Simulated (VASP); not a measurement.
# Ba2NdNbO6 (Fm-3m) in VASP: relaxation of cell and atoms with r2SCAN

Aim: the relaxation of cell and atoms of Ba2NdNbO6 with r2SCAN.

All numbers are computed with VASP 6.6.1; they aren't measurements. Logs are shortened: lines on timing, memory, paths and dates and some standing lists are left out, and cuts for length are marked.

## 1. The cell of the first run

It takes space group Fm-3m (No. 225, cubic). The conventional cell has a = 8.719 Å, b = 8.719 Å, c = 8.719 Å, α = 90.00°, β = 90.00°, γ = 90.00°. Ba (site symmetry -43m) has 12 O at 3.09 Å and 4 Nd at 3.78 Å and 4 Nb at 3.78 Å within 4.1 Å. Within 3.1 Å of Nd (site symmetry m-3m) lie 6 O at 2.33 Å. Within 2.7 Å of Nb (site symmetry m-3m) lie 6 O at 2.02 Å. O (site symmetry 4mm) has 1 Nb at 2.02 Å and 1 Nd at 2.33 Å within 2.7 Å.

## 2. Relaxation of cell and atoms, r2SCAN, collinear spin, ferromagnetic start

The input, POSCAR:

```
Ba2NdNbO6
1.0
    0.0000000000      4.3595420000      4.3595420000
    4.3595420000      0.0000000000      4.3595420000
    4.3595420000      4.3595420000      0.0000000000
Ba Nd Nb O
2 1 1 6
Direct
    0.2500000000      0.2500000000      0.2500000000
    0.7500000000      0.7500000000      0.7500000000
    0.5000000000      0.5000000000      0.5000000000
    0.0000000000      0.0000000000      0.0000000000
    0.7677660000      0.7677660000      0.2322340000
    0.7677660000      0.2322340000      0.7677660000
    0.2322340000      0.7677660000      0.2322340000
    0.7677660000      0.2322340000      0.2322340000
    0.2322340000      0.2322340000      0.7677660000
    0.2322340000      0.7677660000      0.7677660000
```

The input, INCAR.step1:

```
SYSTEM = Ba2NdNbO6
PREC = Accurate
ENCUT = 600
ISMEAR = 0
SIGMA = 0.02
LREAL = .FALSE.
LASPH = .TRUE.
NELM = 150
ISPIN = 2
MAGMOM = 0 0 3 0 0 0 0 0 0 0
LMAXMIX = 6
GGA = PE
ALGO = Normal
EDIFF = 1E-4
LWAVE = .TRUE.
LCHARG = .FALSE.
KPAR = 4
```

The input, INCAR.step2:

```
SYSTEM = Ba2NdNbO6
PREC = Accurate
ENCUT = 600
EDIFF = 1E-7
ISMEAR = 0
SIGMA = 0.02
LREAL = .FALSE.
LASPH = .TRUE.
NELM = 150
ALGO = Normal
ISIF = 3
LWAVE = .FALSE.
LCHARG = .FALSE.
ISPIN = 2
MAGMOM = 0 0 3 0 0 0 0 0 0 0
LORBIT = 11
LMAXMIX = 6
METAGGA = R2SCAN
LMIXTAU = .TRUE.
IBRION = 2
NSW = 80
EDIFFG = -0.005
ISTART = 1
KPAR = 4
```

The input, KPOINTS:

```
regular mesh
0
G
  4 4 4
  0 0 0
```

Potentials or basis: VASP PAW PBE potentials, release 64 (Ba_sv, Nd, Nb_sv, O).

Command:

```bash
> cat potpaw_PBE.64/Ba_sv/POTCAR potpaw_PBE.64/Nd/POTCAR potpaw_PBE.64/Nb_sv/POTCAR potpaw_PBE.64/O/POTCAR > POTCAR
> cp INCAR.step1 INCAR
> mpirun -np 4 vasp_std > vasp.out
> cp INCAR.step2 INCAR
> mpirun -np 4 vasp_std > vasp.out
```

OUTCAR:

```text
SYSTEM = Ba2NdNbO6
   PREC = Accurate
   ENCUT = 600
   EDIFF = 1E-7
   ISMEAR = 0
   LREAL = .FALSE.
   LASPH = .TRUE.
   NELM = 150
   ISIF = 3
   ISPIN = 2
   LORBIT = 11
   METAGGA = R2SCAN
   IBRION = 2
   NSW = 80
   EDIFFG = -0.005
   ISTART = 1

 ion  position               nearest neighbor table
   1  0.250  0.250  0.250-   5 3.09   6 3.09   8 3.09   5 3.09   7 3.09  10 3.09   6 3.09   9 3.09
                            10 3.09   7 3.09   8 3.09   9 3.09   4 3.78   4 3.78   4 3.78   3 3.78
   2  0.750  0.750  0.750-   5 3.09   6 3.09  10 3.09   5 3.09   7 3.09   8 3.09   6 3.09   8 3.09
                             9 3.09   7 3.09   9 3.09  10 3.09   3 3.78   3 3.78   4 3.78   3 3.78
   3  0.500  0.500  0.500-   5 2.33   6 2.33   7 2.33   8 2.33   9 2.33  10 2.33   1 3.78   1 3.78
                             1 3.78   2 3.78   2 3.78   2 3.78   2 3.78   1 3.78
   4  0.000  0.000  0.000-   5 2.02   6 2.02   7 2.02   8 2.02   9 2.02  10 2.02   2 3.78   2 3.78
                             2 3.78   1 3.78   1 3.78   1 3.78   2 3.78   1 3.78
   5  0.768  0.768  0.232-   4 2.02   3 2.33   2 3.09   2 3.09   1 3.09   1 3.09
   6  0.768  0.232  0.768-   4 2.02   3 2.33   2 3.09   2 3.09   1 3.09   1 3.09
   7  0.232  0.768  0.232-   4 2.02   3 2.33   1 3.09   2 3.09   2 3.09   1 3.09
   8  0.768  0.232  0.232-   4 2.02   3 2.33   1 3.09   2 3.09   2 3.09   1 3.09
   9  0.232  0.232  0.768-   4 2.02   3 2.33   1 3.09   2 3.09   2 3.09   1 3.09
  10  0.232  0.768  0.768-   4 2.02   3 2.33   2 3.09   2 3.09   1 3.09   1 3.09

  LATTYP: Found a face centered cubic cell.
 ALAT       =     8.7190840000

  Lattice vectors:

 A1 = (   0.0000000000,   4.3595420000,   4.3595420000)
 A2 = (   4.3595420000,   0.0000000000,   4.3595420000)
 A3 = (   4.3595420000,   4.3595420000,   0.0000000000)

Analysis of symmetry for initial positions (statically):
=====================================================================
 Subroutine PRICEL returns:
 Original cell was already a primitive cell.

 Routine SETGRP: Setting up the symmetry group for a
 face centered cubic supercell.

 Subroutine GETGRP returns: Found 48 space group operations
 (whereof 48 operations were pure point group operations)
 out of a pool of 48 trial point group operations.

The static configuration has the point symmetry O_h .

Analysis of symmetry for dynamics (positions and initial velocities):
=====================================================================
 Subroutine PRICEL returns:
 Original cell was already a primitive cell.

 Routine SETGRP: Setting up the symmetry group for a
 face centered cubic supercell.

 Subroutine GETGRP returns: Found 48 space group operations
 (whereof 48 operations were pure point group operations)
 out of a pool of 48 trial point group operations.

The dynamic configuration has the point symmetry O_h .

Analysis of structural, dynamic, and magnetic symmetry:
=====================================================================
 Subroutine PRICEL returns:
 Original cell was already a primitive cell.

 Routine SETGRP: Setting up the symmetry group for a
 face centered cubic supercell.

 Subroutine GETGRP returns: Found 48 space group operations
 (whereof 48 operations were pure point group operations)
 out of a pool of 48 trial point group operations.

The overall configuration has the point symmetry O_h .

 Subroutine INISYM returns: Found 48 space group operations
 (whereof 48 operations are pure point group operations),
 and found     1 'primitive' translations

----------------------------------------------------------------------------------------

                                     Primitive cell

  volume of cell :     165.7115

  direct lattice vectors                    reciprocal lattice vectors
     0.000000000  4.359542000  4.359542000    -0.114690947  0.114690947  0.114690947
     4.359542000  0.000000000  4.359542000     0.114690947 -0.114690947  0.114690947
     4.359542000  4.359542000  0.000000000     0.114690947  0.114690947 -0.114690947

  length of vectors
     6.165323422  6.165323422  6.165323422     0.198650547  0.198650547  0.198650547

  position of ions in fractional coordinates (direct lattice)
     0.250000000  0.250000000  0.250000000
     0.750000000  0.750000000  0.750000000
     0.500000000  0.500000000  0.500000000
     0.000000000  0.000000000  0.000000000
     0.767766000  0.767766000  0.232234000
     0.767766000  0.232234000  0.767766000
     0.232234000  0.767766000  0.232234000
     0.767766000  0.232234000  0.232234000
     0.232234000  0.232234000  0.767766000
     0.232234000  0.767766000  0.767766000

  ion indices of the primitive-cell ions
   primitive index   ion index
                 1           1
                 2           2
                 3           3
                 4           4
                 5           5
                 6           6
                 7           7
                 8           8
                 9           9
                10          10

----------------------------------------------------------------------------------------

 KPOINTS: regular mesh

Automatic generation of k-mesh.
 Grid dimensions read from file:
 generate k-points for:    4    4    4

 Generating k-lattice:

  Cartesian coordinates                     Fractional coordinates (reciprocal lattice)
    -0.028672737  0.028672737  0.028672737     0.250000000  0.000000000  0.000000000
     0.028672737 -0.028672737  0.028672737     0.000000000  0.250000000  0.000000000
     0.028672737  0.028672737 -0.028672737     0.000000000  0.000000000  0.250000000

  Length of vectors
     0.049662637  0.049662637  0.049662637

  Shift w.r.t. Gamma in fractional coordinates (k-lattice)
     0.000000000  0.000000000  0.000000000

 Subroutine IBZKPT returns following result:
 ===========================================

 Found      8 irreducible k-points:

 Following reciprocal coordinates:
            Coordinates               Weight
  0.000000  0.000000  0.000000      1.000000
  0.250000  0.000000  0.000000      8.000000
  0.500000  0.000000  0.000000      4.000000
  0.250000  0.250000  0.000000      6.000000
  0.500000  0.250000  0.000000     24.000000
 -0.250000  0.250000  0.000000     12.000000
  0.500000  0.500000  0.000000      3.000000
 -0.250000  0.500000  0.250000      6.000000
   k-points           NKPTS =      8   k-points in BZ     NKDIM =      8   number of bands    NBANDS=     51
   number of dos      NEDOS =    301   number of ions     NIONS =     10
   total plane-waves  NPLWV = 125000
   dimension x,y,z NGX =    50 NGY =   50 NGZ =   50
   dimension x,y,z NGXF=   100 NGYF=  100 NGZF=  100
   ions per type =               2   1   1   6
   NGX,Y,Z   is equivalent  to a cutoff of  13.48, 13.48, 13.48 a.u.
   NGXF,Y,Z  is equivalent  to a cutoff of  26.96, 26.96, 26.96 a.u.
 SYSTEM =  Ba2NdNbO6
   PREC   = accura    normal or accurate (medium, high low for compatibility)
   ISTART =      1    job   : 0-new  1-cont  2-samecut
   ICHARG =      0    charge: 1-file 2-atom 10-const
   ISPIN  =      2    spin polarized calculation?
   LNONCOLLINEAR =      F non collinear calculations
   LSORBIT =      F    spin-orbit coupling
   LASPH  =      T    aspherical Exc in radial PAW
   ENCUT  =  600.0 eV  44.10 Ry    6.64 a.u.  12.31 12.31 12.31*2*pi/ulx,y,z
   NELM   =    150;   NELMIN=  2; NELMDL=  0     # of ELM steps
   EDIFF  = 0.1E-06   stopping-criterion for ELM
   LREAL  =      F    real-space projection
   EDIFFG = -.5E-02   stopping-criterion for IOM
   NSW    =     80    number of steps for IOM
   IBRION =      2    ionic relax: 0-MD 1-quasi-New 2-CG
   NFREE  =      1    steps in history (QN), initial steepest desc. (CG)
   ISIF   =      3    stress and relaxation
   ISYM   =      2    0-nonsym 1-usesym 2-fastsym
   POTIM  = 0.5000    time-step for ionic-motion
   TEBEG  =    0.0;   TEEND  =   0.0 temperature during run
   PSTRESS=    0.0 pullay stress
   NELECT =      83.0000    total number of electrons
   NUPDOWN=      -1.0000    fix difference up-down
   EMIN   =  10.00;   EMAX   =-10.00  energy-range for DOS
   EFERMI =   0.00;   METHOD = LEGACY
   ISMEAR =     0;   SIGMA  =   0.02  broadening in eV -4-tet -1-fermi 0-gaus
   EFERMI_NEDOS =   21; number of points for ismear=-14 and -15
   IALGO  =     38    algorithm
   IMIX   =      4    mixing-type and parameters
     AMIX     =   0.40;   BMIX     =  1.00
     AMIX_MAG =   1.60;   BMIX_MAG =  1.00
  volume/ion in A,a.u.               =      16.57       111.83
  Fermi-wavevector in a.u.,A,eV,Ry     =   1.300120  2.456870 22.998080  1.690311
  Thomas-Fermi vector in A             =   2.431339
   LORBIT       =     11    0 simple, 1 ext, 2 COOP (PROOUT), +10 PAW based schemes
   METAGGA = R2SCAN    functional components
   LHFCALC =     F    Hartree Fock is set to
   AEXX    =    0.0000 exact exchange contribution
   IVDW    =     0    specifies the selected vdW correction
   LEPSILON=     F    determine dielectric tensor
   LRPA    =     F    only Hartree local field effects (RPA)
 conjugate gradient relaxation of ions
 spin polarized calculation
 Gauss-broadening in eV      SIGMA  =   0.02
  energy-cutoff  :      600.00
  volume of cell :      165.71
 maximum number of plane-waves:      5577
 NGX is ok and might be reduce to    50
   NGX = 25   NGY = 25   NGZ = 25

--------------------------------------- Ionic step        1  -------------------------------------------

 number of electron      82.9999999 magnetization       2.9999999

 Free energy of the ion-electron system (eV)
  ---------------------------------------------------
  ext. energy  EPLUGINS =         0.00000000
  ---------------------------------------------------
  free energy    TOTEN  =      -179.71873639 eV

  energy without entropy =     -179.71873639  energy(sigma->0) =     -179.71873639

------------------------ aborting loop because EDIFF is reached ----------------------------------------

  FORCE on cell =-STRESS in cart. coord.  units (eV):
  Direction    XX          YY          ZZ          XY          YZ          ZX
  --------------------------------------------------------------------------------------
  -------------------------------------------------------------------------------------
  Total       -5.7494499     -5.7494499     -5.7494499     -0.0000000     -0.0000000     -0.0000000
  in kB      -55.5884136    -55.5884136    -55.5884136     -0.0000000     -0.0000000     -0.0000000
  external PRESSURE =     -55.5884136 kB  Pullay stress =       0.0000000 kB
[... 205 lines left out ...]
  energy  without entropy=     -179.8408198195  energy(sigma->0) =     -179.84081982

--------------------------------------- Ionic step        6  -------------------------------------------

 number of electron      83.0000000 magnetization       3.0000002

 Free energy of the ion-electron system (eV)
  ---------------------------------------------------
  ext. energy  EPLUGINS =         0.00000000
  ---------------------------------------------------
  free energy    TOTEN  =      -179.84122258 eV

  energy without entropy =     -179.84122258  energy(sigma->0) =     -179.84122258

 E-fermi :   4.5642     XC(G=0): -11.0963

 val. band max:        4.3565405933   @ k =   0.5000   0.0000   0.0000
 cond. band min:       6.2283990454   @ k =   0.0000   0.0000   0.0000
 fundamental gap:      1.8718584522
 Fermi energy:         4.5642177119

 spin component 1

 k-point     1 :       0.0000    0.0000    0.0000
  band No.  band energies     occupation
      1     -53.3365      1.00000
      2     -32.7239      1.00000
      3     -28.7643      1.00000
      4     -28.7643      1.00000
      5     -28.7643      1.00000
      6     -23.7673      1.00000
[... 421 lines left out ...]
     50       7.6472      0.00000
     51       9.4508      0.00000
 Fermi energy:         4.5642177119

 spin component 2

 k-point     1 :       0.0000    0.0000    0.0000
  band No.  band energies     occupation
      1     -53.3261      1.00000
      2     -31.2751      1.00000
      3     -28.7523      1.00000
      4     -28.7523      1.00000
      5     -28.7523      1.00000
      6     -23.7655      1.00000
[... 458 lines left out ...]
  FREE ENERGIE OF THE ION-ELECTRON SYSTEM (eV)
  ---------------------------------------------------
  free  energy   TOTEN  =      -179.8412225835 eV

  energy  without entropy=     -179.8412225835  energy(sigma->0) =     -179.84122258

 reached required accuracy - stopping structural energy minimisation

 total charge

# of ion       s       p       d       f       tot
--------------------------------------------------
    1        2.006   5.636   0.211   0.000   7.853
    2        2.006   5.636   0.211   0.000   7.853
    3        2.010   5.406   0.506   3.145  11.067
    4        2.213   6.153   1.938   0.000  10.305
    5        1.566   3.492   0.000   0.000   5.057
    6        1.566   3.492   0.000   0.000   5.057
    7        1.566   3.492   0.000   0.000   5.057
    8        1.566   3.492   0.000   0.000   5.057
    9        1.566   3.492   0.000   0.000   5.057
   10        1.566   3.492   0.000   0.000   5.057
--------------------------------------------------
tot         17.629  43.780   2.866   3.145  67.420

 magnetization (x)

# of ion       s       p       d       f       tot
--------------------------------------------------
    1        0.000   0.000   0.001   0.000   0.002
    2        0.000   0.000   0.001   0.000   0.002
    3       -0.024  -0.235   0.026   2.914   2.681
    4       -0.001  -0.001   0.013   0.000   0.011
    5       -0.001  -0.010   0.000   0.000  -0.012
    6       -0.001  -0.010   0.000   0.000  -0.012
    7       -0.001  -0.010   0.000   0.000  -0.012
    8       -0.001  -0.010   0.000   0.000  -0.012
    9       -0.001  -0.010   0.000   0.000  -0.012
   10       -0.001  -0.010   0.000   0.000  -0.012
--------------------------------------------------
tot         -0.031  -0.299   0.041   2.914   2.625
```

Wall time 17 min (4 MPI ranks of Intel Xeon Platinum 8488C (Sapphire Rapids), shared host); peak memory 0.66 GiB.

What came out:

| Quantity | Value |
| --- | --- |
| Free energy | -179.8412 eV |
| Relaxed volume | 15.90 Å³/atom |
| Relaxed cell | a = 6.081 Å, b = 6.081 Å, c = 6.081 Å, α = 60.00°, β = 60.00°, γ = 60.00° |
| Space group after relaxing (to 0.05 Å) | Fm-3m (No. 225) |
| Energy gained by relaxing | 12.2 meV/atom |
| Ionic steps | 6 |
| Pressure after relaxing | 0.0 GPa |
| Largest force after relaxing | 0.004 eV/Å |
| Band gap on the k mesh | 1.87 eV, indirect (least direct gap 1.94 eV) |
| Net moment | 3.00 μB per cell |
| Site moments | Ba +0.00; Nd +2.68; Nb +0.01; O -0.01 μB |
| Valence electrons inside the program's atomic spheres | Ba 7.85; Nd 11.07; Nb 10.30; O 5.06 |

Forces on the atoms (eV/Å):
```
Ba   0.000  0.000  0.000
Ba   0.000  0.000  0.000
Nd   0.000  0.000  0.000
Nb   0.000  0.000  0.000
O    0.000  0.000 -0.004
O    0.000 -0.004  0.000
O    0.000  0.004  0.000
O    0.004  0.000  0.000
O    0.000  0.000  0.004
O   -0.004  0.000  0.000
```

The path:
```tsv
step	energy change (eV)	largest force (eV/Å)	pressure (GPa)	volume (Å³)
1	0.0000	0.3508	-5.56	165.71
2	0.0716	0.9276	7.72	152.30
3	-0.1198	0.1562	-0.26	159.57
4	-0.1198	0.1674	-0.15	159.45
5	-0.1221	0.0591	0.11	158.85
6	-0.1225	0.0039	0.04	159.02
```

Final structure:
```cif
data_structure
_symmetry_space_group_name_H-M 'P 1'
_symmetry_Int_Tables_number 1
_cell_length_a 6.0811
_cell_length_b 6.0811
_cell_length_c 6.0811
_cell_angle_alpha 60.000
_cell_angle_beta 60.000
_cell_angle_gamma 60.000
_cell_volume 159.02
loop_
_atom_site_label
_atom_site_type_symbol
_atom_site_fract_x
_atom_site_fract_y
_atom_site_fract_z
_atom_site_occupancy
Ba1 Ba 0.25000 0.25000 0.25000 1
Ba2 Ba 0.75000 0.75000 0.75000 1
Nd1 Nd 0.50000 0.50000 0.50000 1
Nb1 Nb 0.00000 0.00000 0.00000 1
O1 O 0.76806 0.76806 0.23194 1
O2 O 0.76806 0.23194 0.76806 1
O3 O 0.23194 0.76806 0.23194 1
O4 O 0.76806 0.23194 0.23194 1
O5 O 0.23194 0.23194 0.76806 1
O6 O 0.23194 0.76806 0.76806 1
```

Caveat: the magnetic or orbital state may not be the lowest; the PAW data sets were made with another functional, which shifts forces and pressure a little; spin-orbit coupling is left out, which moves the levels of the heavy elements; without U or exact exchange the f levels are misplaced, which can shift volumes. The state reached can hang on the start; a lower one may exist.
